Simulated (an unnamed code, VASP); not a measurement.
# BW2 in two plane-wave programs

Aim: how closely do two programs agree when they are given the same cell, functional and k mesh? The cell is taken from a series of runs on this material, whose earlier steps may have relaxed, scaled, displaced or heated it; both programs get it as it stands.

Main program and level: unnamed code; plane waves, with VASP 6.6.1 beside it; PBE.

### 1. The structure

The structure is tetragonal, space group I4/mcm (No. 140). Conventional cell: a = 5.568 Å, b = 5.568 Å, c = 4.744 Å, α = 90.00°, β = 90.00°, γ = 90.00°. Nearest to B lie 2 B at 2.37 Å and 8 W at 2.38 Å. Nearest to W lie 4 B at 2.38 Å and 3 W at 2.66 to 2.69 Å. Farther neighbours are not listed.

Structure file:

```xyz
6
Lattice="-2.7840 2.7840 2.3720 2.7840 -2.7840 2.3720 2.7840 2.7840 -2.3720" Properties=species:S:1:pos:R:3 pbc="T T T"
B     0.0000    0.0000    1.1860
B     0.0000    0.0000    3.5580
W     0.9421    3.7261    0.0000
W     1.8419    0.9421    0.0000
W     1.8419   -0.9421    2.3720
W     0.9421    1.8419    2.3720
```

### 2. VASP: relaxation of cell and atoms, PBE

The relaxed volume is the usual yardstick between codes: in a stiff, nearly cubic crystal its relative difference is about their pressure difference at one cell divided by the bulk modulus.

Lines of VASP's logs that name or quote its potential files are left out.

INCAR

```
SYSTEM = BW2
PREC = Accurate
ENCUT = 600
EDIFF = 1E-07
NELM = 120
ISMEAR = 0
SIGMA = 0.1
LREAL = .FALSE.
ALGO = Normal
GGA = PE
NBANDS = 21
LASPH = .TRUE.
LORBIT = 11
LWAVE = .FALSE.
LCHARG = .FALSE.
ISIF = 3
IBRION = 2
NSW = 80
EDIFFG = -0.005
GGA_COMPAT = .FALSE.
NELMIN = 4
KPAR = 2
```

POSCAR

```
BW2
1.0
   -2.7840000000      2.7840000000      2.3720000000
    2.7840000000     -2.7840000000      2.3720000000
    2.7840000000      2.7840000000     -2.3720000000
B W
2 4
Direct
    0.2500000000      0.2500000000      0.0000000000
    0.7500000000      0.7500000000      0.0000000000
    0.6692000718      0.1692000718      0.8384001437
    0.1692000718      0.3307999282      0.5000000000
    0.3307999282      0.8307999282      0.1615998563
    0.8307999282      0.6692000718      0.5000000000
```

KPOINTS

```
Automatic mesh
0
Gamma
8 8 8
0 0 0
```

Potentials, in the order of the species: B and W (PBE family, release 64).

Launch:

```
$ mpirun -np 2 vasp_std
```

Numbers of over 12 decimals in the logs are rounded to 6 here.

The log of the run:

```text
[banner, memory and clock lines left out]
running    2 mpi-ranks, on    1 nodes
 distrk:  each k-point on    1 cores,    2 groups
 distr:  one band on    1 cores,    1 groups

 POSCAR found type information on POSCAR B W
 POSCAR found :  2 types and       6 ions
 LDA part: xc-table for (Slater+PW92), standard interpolation
 POSCAR, INCAR and KPOINTS ok, starting setup
 FFT: planning ... GRIDC
 FFT: planning ... GRID_SOFT
 FFT: planning ... GRID
 WAVECAR not read
 entering main loop
       N       E                     dE             d eps       ncg     rms          rms(c)
DAV:   1     0.117108959432E+03    0.11711E+03   -0.14706E+04  2478   0.146E+03
DAV:   2    -0.561261218361E+02   -0.17324E+03   -0.16277E+03  2801   0.344E+02
DAV:   3    -0.720622128563E+02   -0.15936E+02   -0.15173E+02  3612   0.729E+01
DAV:   4    -0.724910284724E+02   -0.42882E+00   -0.42046E+00  3496   0.120E+01
DAV:   5    -0.724987333658E+02   -0.77049E-02   -0.76827E-02  3447   0.155E+00    0.498E+01
DAV:   6    -0.676984520967E+02    0.48003E+01   -0.18712E+01  3290   0.213E+01    0.221E+01
DAV:   7    -0.671789662577E+02    0.51949E+00   -0.22840E+00  3275   0.944E+00    0.677E+00
DAV:   8    -0.671079083483E+02    0.71058E-01   -0.16990E-01  3214   0.268E+00    0.413E-01
DAV:   9    -0.671046157543E+02    0.32926E-02   -0.13142E-02  3266   0.649E-01    0.140E-01
DAV:  10    -0.671043802537E+02    0.23550E-03   -0.11543E-03  3384   0.191E-01    0.398E-02
DAV:  11    -0.671043881691E+02   -0.79154E-05   -0.23461E-04  3321   0.802E-02    0.298E-02
DAV:  12    -0.671043800112E+02    0.81579E-05   -0.38736E-05  3268   0.337E-02    0.357E-03
DAV:  13    -0.671043799423E+02    0.68886E-07   -0.18759E-06  3447   0.901E-03    0.284E-03
DAV:  14    -0.671043797767E+02    0.16559E-06   -0.75322E-07  3209   0.444E-03    0.137E-03
DAV:  15    -0.671043796703E+02    0.10641E-06   -0.43726E-08  1939   0.136E-03    0.134E-04
DAV:  16    -0.671043796831E+02   -0.12750E-07   -0.12466E-08  1849   0.701E-04
   1 F= -.67104380E+02 E0= -.67093704E+02  d E =-.671044E+02
[...]
2 F= -.67083558E+02 E0= -.67073428E+02  d E =0.208218E-01
[...]
3 F= -.67109422E+02 E0= -.67098920E+02  d E =-.504184E-02
[...]
4 F= -.67111007E+02 E0= -.67100951E+02  d E =-.158572E-02
[...]
5 F= -.67111007E+02 E0= -.67100943E+02  d E =-.158598E-02
 curvature:  -0.47 expect dE=-0.471E-04 dE for cont linesearch -0.113E-08
 trial: gam= 0.03561 g(F)=  0.102E-04 g(S)=  0.901E-04 ort =-0.315E-05 (trialstep = 0.858E+00)
 search vector abs. value=  0.105E-03
 bond charge predicted
       N       E                     dE             d eps       ncg     rms          rms(c)
DAV:   1    -0.671110914210E+02   -0.83911E-04   -0.41943E-03  2503   0.407E-01    0.378E-02
DAV:   2    -0.671110606737E+02    0.30747E-04   -0.83527E-05  3652   0.646E-02    0.204E-02
DAV:   3    -0.671110505470E+02    0.10127E-04   -0.23355E-05  3108   0.250E-02    0.428E-03
DAV:   4    -0.671110504620E+02    0.84993E-07   -0.21101E-06  3199   0.110E-02    0.189E-03
DAV:   5    -0.671110504115E+02    0.50446E-07   -0.77102E-08  1883   0.179E-03
   6 F= -.67111050E+02 E0= -.67100973E+02  d E =-.429150E-04
 trial-energy change:   -0.000043  1 .order   -0.000045   -0.000086   -0.000003
 step:   0.8970(harm=  0.8919)  dis= 0.00007  next Energy=   -67.111050 (dE=-0.430E-04)
 reached required accuracy - stopping structural energy minimisation
```

Hardware: 2 MPI ranks of AMD EPYC 7R13 (Zen 3), shared host.

Parts of OUTCAR (step 2):

```text
ion  position               nearest neighbor table
   1  0.250  0.250  0.000-   3 2.38   5 2.38   4 2.38   6 2.38   4 2.38   6 2.38   5 2.38   3 2.38

  LATTYP: Found a body centered tetragonal cell.
 ALAT       =     5.5680000000
 C/A-ratio  =     0.8520114943

 Subroutine GETGRP returns: Found 16 space group operations
 (whereof  8 operations were pure point group operations)

The static configuration has the point symmetry C_4h.
 The point group associated with its full space group is D_4h.

 Found     59 irreducible k-points:

   k-points           NKPTS =     59   k-points in BZ     NKDIM =     59   number of bands    NBANDS=     21

   dimension x,y,z NGX =    40 NGY =   40 NGZ =   40
   dimension x,y,z NGXF=    80 NGYF=   80 NGZF=   80

   ENCUT  =  600.0 eV  44.10 Ry    6.64 a.u.   9.18  9.18  9.18*2*pi/ulx,y,z

   NELECT =      30.0000    total number of electrons

 k-points in reciprocal lattice and weights: Automatic mesh
   0.00000000  0.00000000  0.00000000       0.002
   0.12500000  0.00000000  0.00000000       0.016
   0.25000000  0.00000000  0.00000000       0.016
   0.37500000  0.00000000 -0.00000000       0.016
   0.50000000  0.00000000  0.00000000       0.008
   0.12500000  0.12500000  0.00000000       0.016
   0.25000000  0.12500000 -0.00000000       0.031
   0.37500000  0.12500000  0.00000000       0.031
   0.50000000  0.12500000  0.00000000       0.031
[...]
-0.37500000 -0.37500000  0.37500000       0.004
   0.50000000  0.50000000  0.50000000       0.002

 average (electrostatic) potential at core
       1 -24.8150       2 -24.8150       3 -37.4810       4 -37.4810       5 -37.4810
       6 -37.4810

 E-fermi :   8.3075

 k-point     1 :       0.0000    0.0000    0.0000
  band No.  band energies     occupation
    ...
     11       5.0265      2.00000
     12       5.5391      2.00000
     13       6.7526      2.00000
     14       7.1524      2.00000
     15       8.3249      0.80577
     16       9.0780      0.00000
     17       9.0780      0.00000
     18       9.6508      0.00000
     19      10.6769      0.00000
     20      10.6769      0.00000
    ...

 k-point     2 :       0.1250    0.0000    0.0000
  band No.  band energies     occupation
    ...
     11       5.2982      2.00000
     12       5.9310      2.00000
     13       6.6028      2.00000
     14       6.9982      2.00000
     15       8.2307      1.72263
     16       8.9195      0.00000
     17       9.1936      0.00000
     18      10.0513      0.00000
     19      10.4792      0.00000
     20      10.6025      0.00000
    ...

 k-point     3 :       0.2500    0.0000    0.0000
  band No.  band energies     occupation
    ...
     11       5.3027      2.00000
     12       6.2000      2.00000
     13       6.4627      2.00000
     14       6.6460      2.00000
     15       7.9632      2.00000
     16       9.1148      0.00000
     17       9.5573      0.00000
     18      10.1109      0.00000
     19      10.5733      0.00000
     20      10.7491      0.00000
    ...

  Total       -0.0237435     -0.0237435     -0.0134079      0.0000000     -0.0000000      0.0000000
  in kB       -0.5136203     -0.5136203     -0.2900396      0.0000000     -0.0000000      0.0000000
  external PRESSURE =      -0.4390934 kB  Pullay stress =       0.0000000 kB

  energy-cutoff  :      600.00
  volume of cell :       74.07
      direct lattice vectors                 reciprocal lattice vectors
    -2.787176527  2.787176527  2.383553007     0.000000000  0.179393015  0.209770875
     2.787176527 -2.787176527  2.383553007     0.179393015  0.000000000  0.209770875
     2.787176527  2.787176527 -2.383553007     0.179393015  0.179393015  0.000000000

 POSITION                                       TOTAL-FORCE (eV/Angst)
 -----------------------------------------------------------------------------------
      2.78718      2.78718     -1.19178        -0.000000     -0.000000     -0.000000
      2.78718      2.78718      1.19178        -0.000000     -0.000000     -0.000000
      0.94880      3.73598     -0.00000        -0.000809     -0.000809     -0.000000
      1.83838      0.94880      0.00000         0.000809     -0.000809      0.000000
      1.83838     -0.94880      2.38355         0.000809      0.000809      0.000000
      0.94880      1.83838      2.38355        -0.000809      0.000809      0.000000
 -----------------------------------------------------------------------------------
    total drift:                               -0.000000     -0.000000      0.000000

  FREE ENERGIE OF THE ION-ELECTRON SYSTEM (eV)
  ---------------------------------------------------
  free  energy   TOTEN  =       -67.1110504115 eV

  energy  without entropy=      -67.0908954597  energy(sigma->0) =      -67.10097294

 reached required accuracy - stopping structural energy minimisation

 total charge
# of ion       s       p       d       tot
------------------------------------------
    1        0.672   1.139   0.000   1.811
    2        0.672   1.139   0.000   1.811
    3        0.637   0.767   4.246   5.650
    4        0.637   0.767   4.246   5.650
    5        0.637   0.767   4.246   5.650
    6        0.637   0.767   4.246   5.650
--------------------------------------------------
tot          3.894   5.344  16.984  26.222

[... 3 further parts left out ...]
```

CONTCAR:

```
BW2
   1.00000000000000
    -2.7871765265501840    2.7871765265501840    2.3835530068482798
     2.7871765265501840   -2.7871765265501840    2.3835530068482798
     2.7871765265501840    2.7871765265501840   -2.3835530068482798
  B               W
     2     4
Direct
     0.2500000000000000    0.2500000000000000    1.0000000000000000
     0.7500000000000000    0.7500000000000000    1.0000000000000000
     0.6702081807772627    0.1702081807772627    0.8404163616545270
     0.1702081807772627    0.3297918192227374    0.5000000000000000
     0.3297918192227374    0.8297918192227373    0.1595836383454730
     0.8297918192227373    0.6702081807772627    0.5000000000000000
```

The data set W keeps the semicore shell frozen, which is cheaper and a little less accurate. The run keeps the 16 symmetry operations of its start, so it cannot find a distortion of lower symmetry.

### 3. The unnamed code: relaxation of cell and atoms, PBE

The unnamed code runs on its default PAW (the set named soft_2) files.

The same cell, functional, mesh and smearing now go to the unnamed code.

input.yaml

```yaml
crystal:
  lattice:
    - [-2.784, 2.784, 2.372]
    - [2.784, -2.784, 2.372]
    - [2.784, 2.784, -2.372]
  atoms:
    - { symbol: B, position: [0.25, 0.25, 0.0] }
    - { symbol: B, position: [0.75, 0.75, 0.0] }
    - { symbol: W, position: [0.6692, 0.1692, 0.8384] }
    - { symbol: W, position: [0.1692, 0.3308, 0.5] }
    - { symbol: W, position: [0.3308, 0.8308, 0.1616] }
    - { symbol: W, position: [0.8308, 0.6692, 0.5] }
kpoints:
  mp_grid: { grid: [8, 8, 8] }
hamiltonian:
  xc: pbe
scf:
  occupations: { method: gaussian, width: 0.1 }
output:
  forces: true
  stress: true
  eigenvalues: true
  write_density: true
  write_potential: true
  elf: true
  volumetric_format: npy
basis:
  ecutwfc: 420.0
relax:
  adjacent_minimum: "off"
  f_tol: 0.005
  max_steps: 60
  cell: { stress_tol: 0.03 }
```

Launch:

```
$ dft run input.yaml --threads 4 --pin off --max-ram 16384MiB --backend cpu --events-out ev --progress --plain --runs-dir out
```

The log of the run:

```text
Engine: dft, aarch64-unknown-linux-gnu
Pseudopotentials: kind: paw
Pseudopotential: B, paw, valence charge 3, recommended cutoff 420 eV (normal), B.paw
Pseudopotential: W, paw, valence charge 14, recommended cutoff 420 eV (normal), W.paw
Functional definition: PBE
  parameter kappa = 0.804
  parameter beta = 0.066725
  exchange = pbe_x(kappa = kappa, mu = beta*pi^2/3)
  correlation = pbe_c(beta = beta)
Crystal: 6 atoms, lattice volume = 73.538 Å³
Basis set: ecut = 420 eV, 1463 PW (Γ), exchange–correlation on 64×64×64 points (8 copies of the dense FFT grid, shifted against one another)
Bands: 38, of which v1, the nominal top of the filled ones, is band 31 counted from 1 (30 counted from 0)
Symmetry: 16 space group operations
Space group: I4/mcm (ITA 140), of the structure as read, at distance tolerance 4.2e-5 Å
k-points: 59 of 512
Non-local potential: B, projectors of the file, l = 0: 2, l = 1: 2, l = 2: 1
Non-local potential: W, projectors of the file, l = 0: 3, l = 1: 2, l = 2: 2, l = 3: 1
PAW form: soft (Blöchl's): semilocal exchange-correlation on the pseudo side does not see the compensation charge
PAW one-centre angular grid: B, 110 points (default); XC on 64 Gauss nodes
PAW one-centre angular grid: W, 590 points (default); XC on 64 Gauss nodes
Initial density: superposition of atomic densities (neutral atoms: chi_scale 0, normalization atom), corrected by the library's trained network
Initial wavefunctions: pseudopotential atomic-orbital guess
Functional: x = pbe(κ = 0.804, μ = 0.219515), c = pbe(β = 0.066725)
SCF iter   1: F=—  HF=-41852.687017 eV  |F-HF|=—  |Δ(HF+E_count)|=         —  Δρ=4.62e-3  dr2=5.69e-3  ethr=1.77e-3  ⟨swp⟩=5.4  Hψ=8851  notcnv=0
preconditioner: auto → Kerker (q_TF=auto, 2.652 Å⁻¹)  [metal: Δε(μ)=0.002 eV  Ē_g=6.413 eV  σ=0.100 eV  W_gap=0.01  n_scr=18 (ndim 8)  ℏωp=23.7 eV  f_vac=0.000  D(μ)=4.32/eV (n_scr^D=46)]
SCF iter   2: F=—  HF=-41852.687143 eV  |F-HF|=—  |Δ(HF+E_count)|=   1.26e-4  Δρ=2.73e-3  dr2=2.10e-3  ethr=9.17e-6  ⟨swp⟩=1.4  Hψ=2849  notcnv=0
SCF iter   3: F=—  HF=-41852.687351 eV  |F-HF|=—  |Δ(HF+E_count)|=   2.08e-4  Δρ=2.13e-4  dr2=1.76e-5  ethr=3.39e-6  ⟨swp⟩=1.0  Hψ=2166  notcnv=0
SCF iter   4: F=—  HF=-41852.687364 eV  |F-HF|=—  |Δ(HF+E_count)|=   1.28e-5  Δρ=3.73e-5  dr2=5.30e-7  ethr=2.84e-8  ⟨swp⟩=2.1  Hψ=3096  notcnv=0
iter 5 did not close the SCF: its close was put off for the readings that it lacked (scf_convergence_deferred on its scf_iter line)
SCF iter   5: F=-41852.687364 eV  HF=-41852.687364 eV  |F-HF|=1.39e-8  |Δ(HF+E_count)|=   1.02e-8  Δρ=7.80e-6  dr2=3.38e-8  ethr=8.55e-10  ⟨swp⟩=2.5  Hψ=3385  notcnv=0
SCF iter   6: F=-41852.687364 eV  HF=-41852.687364 eV  |F-HF|=4.51e-10  |Δ(HF+E_count)|=   3.73e-9  Δρ=1.21e-6  dr2=8.77e-10  ethr=5.45e-11  ⟨swp⟩=9.8  Hψ=14234  notcnv=0
SCF 1 converged in 6 iterations: F = -41852.687364 eV  dr2 = 8.77e-10
  greatest PAW one-centre occupation: 1.000 electrons in one spin orbital (limit 2), on the W atom at site 5 (counted from 0), in its partial waves of l = 0
relax step   1: F+E_penalty+E_count = -41852.68736407 eV  Δ(F+E_penalty+E_count) = +0.000e0 eV  max|allowed force component| = 1.358e-1 eV/Å  Δτ_max = 0.0000 Å  P = +4.780 GPa  Ω = 73.538 Å³  (6 SCF iters, dr2 threshold 1.00e-7 eV, accepted)
[...]
relax step   4: F+E_penalty+E_count = -41852.70705064 eV  Δ(F+E_penalty+E_count) = -1.103e-4 eV  max|allowed force component| = 3.799e-3 eV/Å  Δτ_max = 0.0007 Å  P = +0.001 GPa  Ω = 74.599 Å³  energy of the carried Pulay correction = -8.147e-4 eV  (6 SCF iters, dr2 threshold 1.69e-7 eV, accepted)
[...]
relax step   5: F+E_penalty+E_count = -41852.70705513 eV  Δ(F+E_penalty+E_count) = -4.483e-6 eV  max|allowed force component| = 1.888e-4 eV/Å  Δτ_max = 0.0002 Å  P = -0.005 GPa  Ω = 74.599 Å³  energy of the carried Pulay correction = -8.152e-4 eV  (6 SCF iters, accepted)
[...]
relax step   6: F+E_penalty+E_count = -41852.70788870 eV  Δ(F+E_penalty+E_count) = -8.336e-4 eV  max|allowed force component| = 1.979e-4 eV/Å  Δτ_max = 0.0000 Å  P = +0.000 GPa  Ω = 74.599 Å³  stress off target by 2.49e-2 GPa  SCF on the basis re-selected at this cell (its energy is not comparable with the rows above)  (9 SCF iters)
basis re-selected at this cell: Δ(F+E_penalty+E_count) = -8.336e-4 eV, ΔP = +0.005 GPa vs the last step (what re-selecting the basis moved, of the pressure what is left beyond the Pulay correction that the steps carried, after the strain that the cell walked since its last selection, with what the two solves' SCF thresholds leave and, on support functions, any second-order correction that the steps lacked; it is no m [...]
SCF converged after 9 iterations
Free energy (F): -41852.707889 eV
Harris-Foulkes:  -41852.707889 eV  (|F-HF|=0.00e0)
Internal energy: -41852.687828 eV  (E = F + TS)
E sigma→0 (E₀):  -41852.697858 eV
Entropy (-TS):   -0.020061 eV (-3.344 meV/atom)
Fermi energy:    21.433785 eV
--- Per-component energies (eV) ---
  E_band       = -313.786345
  E_kinetic    = 1900.312166
  E_local      = -2568.851570  (includes V_loc(G=0)·N_el)
  E_nonlocal   = 22.269598
  E_hartree    = 936.295855
  E_xc         = -1134.375361
  E_vxc        = -1034.589351  (∫ρ·V_xc dr)
  E_paw        = -34407.012551  (= ΣΔE_a)
  E_vpaw       = -505.518674  (= ΣTr[D̂ρ^β])
  E_aug_tail   = -0.000223  (compensation charges beyond the density's cutoff)
  E_ewald      = -6601.325741
  E_smearing   = -0.020061  (= −TS)
  E_closure    = 0.000000  (closes the sum)
  Σ components = -41852.707889   (vs F -41852.707889, Δ=0.00e0)
--- Forces (eV/Å), atoms counted from 1 ---
  atom   1  B      0.00000000     0.00000000     0.00000000
  atom   2  B      0.00000000     0.00000000     0.00000000
  atom   3  W      0.00019794     0.00019794     0.00000000
  atom   4  W     -0.00019794     0.00019794    -0.00000000
  atom   5  W     -0.00019794    -0.00019794     0.00000000
  atom   6  W      0.00019794    -0.00019794     0.00000000
  max |Σ_I F_I| component: 1.32e-16 eV/Å
--- Stress (GPa, compression-positive) ---
       -0.012397       0.000000       0.000000
        0.000000      -0.012397      -0.000000
        0.000000       0.000000       0.024907
  P = ⅓ Tr σ = 0.0000 GPa (0.000 kbar)
--- Band table (eV; the first three rows and the last of 59) ---
  k-point 0: bands = [... 27 lower, 18.7022, 19.8598, 20.2719, 21.4484, 22.2279, 22.2279, 22.7794, 23.7966, ... 3 higher]
  k-point 1: bands = [... 27 lower, 18.6730, 19.9680, 20.3038, 21.4135, 21.7487, 21.9324, 23.2459, 23.8450, ... 3 higher]
  k-point 2: bands = [... 27 lower, 18.4205, 20.2406, 20.6640, 21.2451, 21.2628, 21.3230, 23.7407, 23.8797, ... 3 higher]
  k-point 58: bands = [... 27 lower, 19.5496, 19.5496, 19.6189, 20.3446, 21.4330, 21.4330, 21.7037, 22.7310, ... 3 higher]
--- Relaxed structure (5 steps of the walk, 4 accepted, 1 SCFs on fresh bases) ---
  F+E_penalty+E_count = -41852.70788870 eV   max|allowed force component| = 1.979e-4 eV/Å   (the final SCF, on the basis selected at the relaxed cell)
  cell:  # Å, volume = 74.5994 Å³
    - [-2.791436, 2.791436, 2.393425]
    - [2.791436, -2.791436, 2.393425]
    - [2.791436, 2.791436, -2.393425]
  atoms:
    - { symbol: B, position: [0.250000, 0.250000, 0] }
    - { symbol: B, position: [0.750000, 0.750000, 0] }
    - { symbol: W, position: [0.670400, 0.170400, 0.840800] }
    - { symbol: W, position: [0.170400, 0.329600, 0.5] }
    - { symbol: W, position: [0.329600, 0.829600, 0.159200] }
    - { symbol: W, position: [0.829600, 0.670400, 0.5] }
```

Elapsed: 14 s, on 4 threads of Arm Neoverse V2, shared host; peak memory 0.47 GiB.

The column dr2 measures how far the density is from self-consistency, as an energy; F and HF (Harris–Foulkes) agree once it is small.

### 4. Comparison

Known differences besides the potentials themselves: the data sets hold 62 valence electrons in the unnamed code (on its default PAW (the set named soft_2) files) and 30 in VASP; the cutoff is 420 eV in the unnamed code and 600 eV in VASP; the unnamed code adds a Pulay correction to the stress that steers its cell, VASP none. Total energies have different zeros and are not compared.

Both answers:

```csv
quantity,unnamed code,VASP,difference
volume (Å³),74.60,74.07,+0.72 %
"edge a after relaxation, in the typed setting (Å)",4.617,4.606,+0.22 %
```

### 5. Results

| Property | Result |
| --- | --- |
| difference in volume (relaxation of cell and atoms, PBE) | 0.72 % |

What this shows: The difference in volume is 0.72 % (relaxation of cell and atoms, PBE), within the 1.2 % picked in this series as the mark of a large difference, as far as the stopping tolerances let one tell. The data sets hold unlike numbers of valence electrons (62 in the unnamed code and 30 in VASP), so part of the differences may come from the potentials. How closely two codes agree says nothing of how well the functional describes the real material.

[Lines on the potential files, build, host, timing and source positions are cut from VASP's logs without a mark.]

[Logs are printed without paths, hosts, clocks, repeated set-up lines and the standing remarks that a program may print on its own settings, such as how far it seeks lower states.]

[Hosts, paths, dates, database ids (printed as entryN), source tags and the programs' standing remarks are cut or masked in the printed files.]

[VASP runs that did not converge can be left out without a line of their own.]
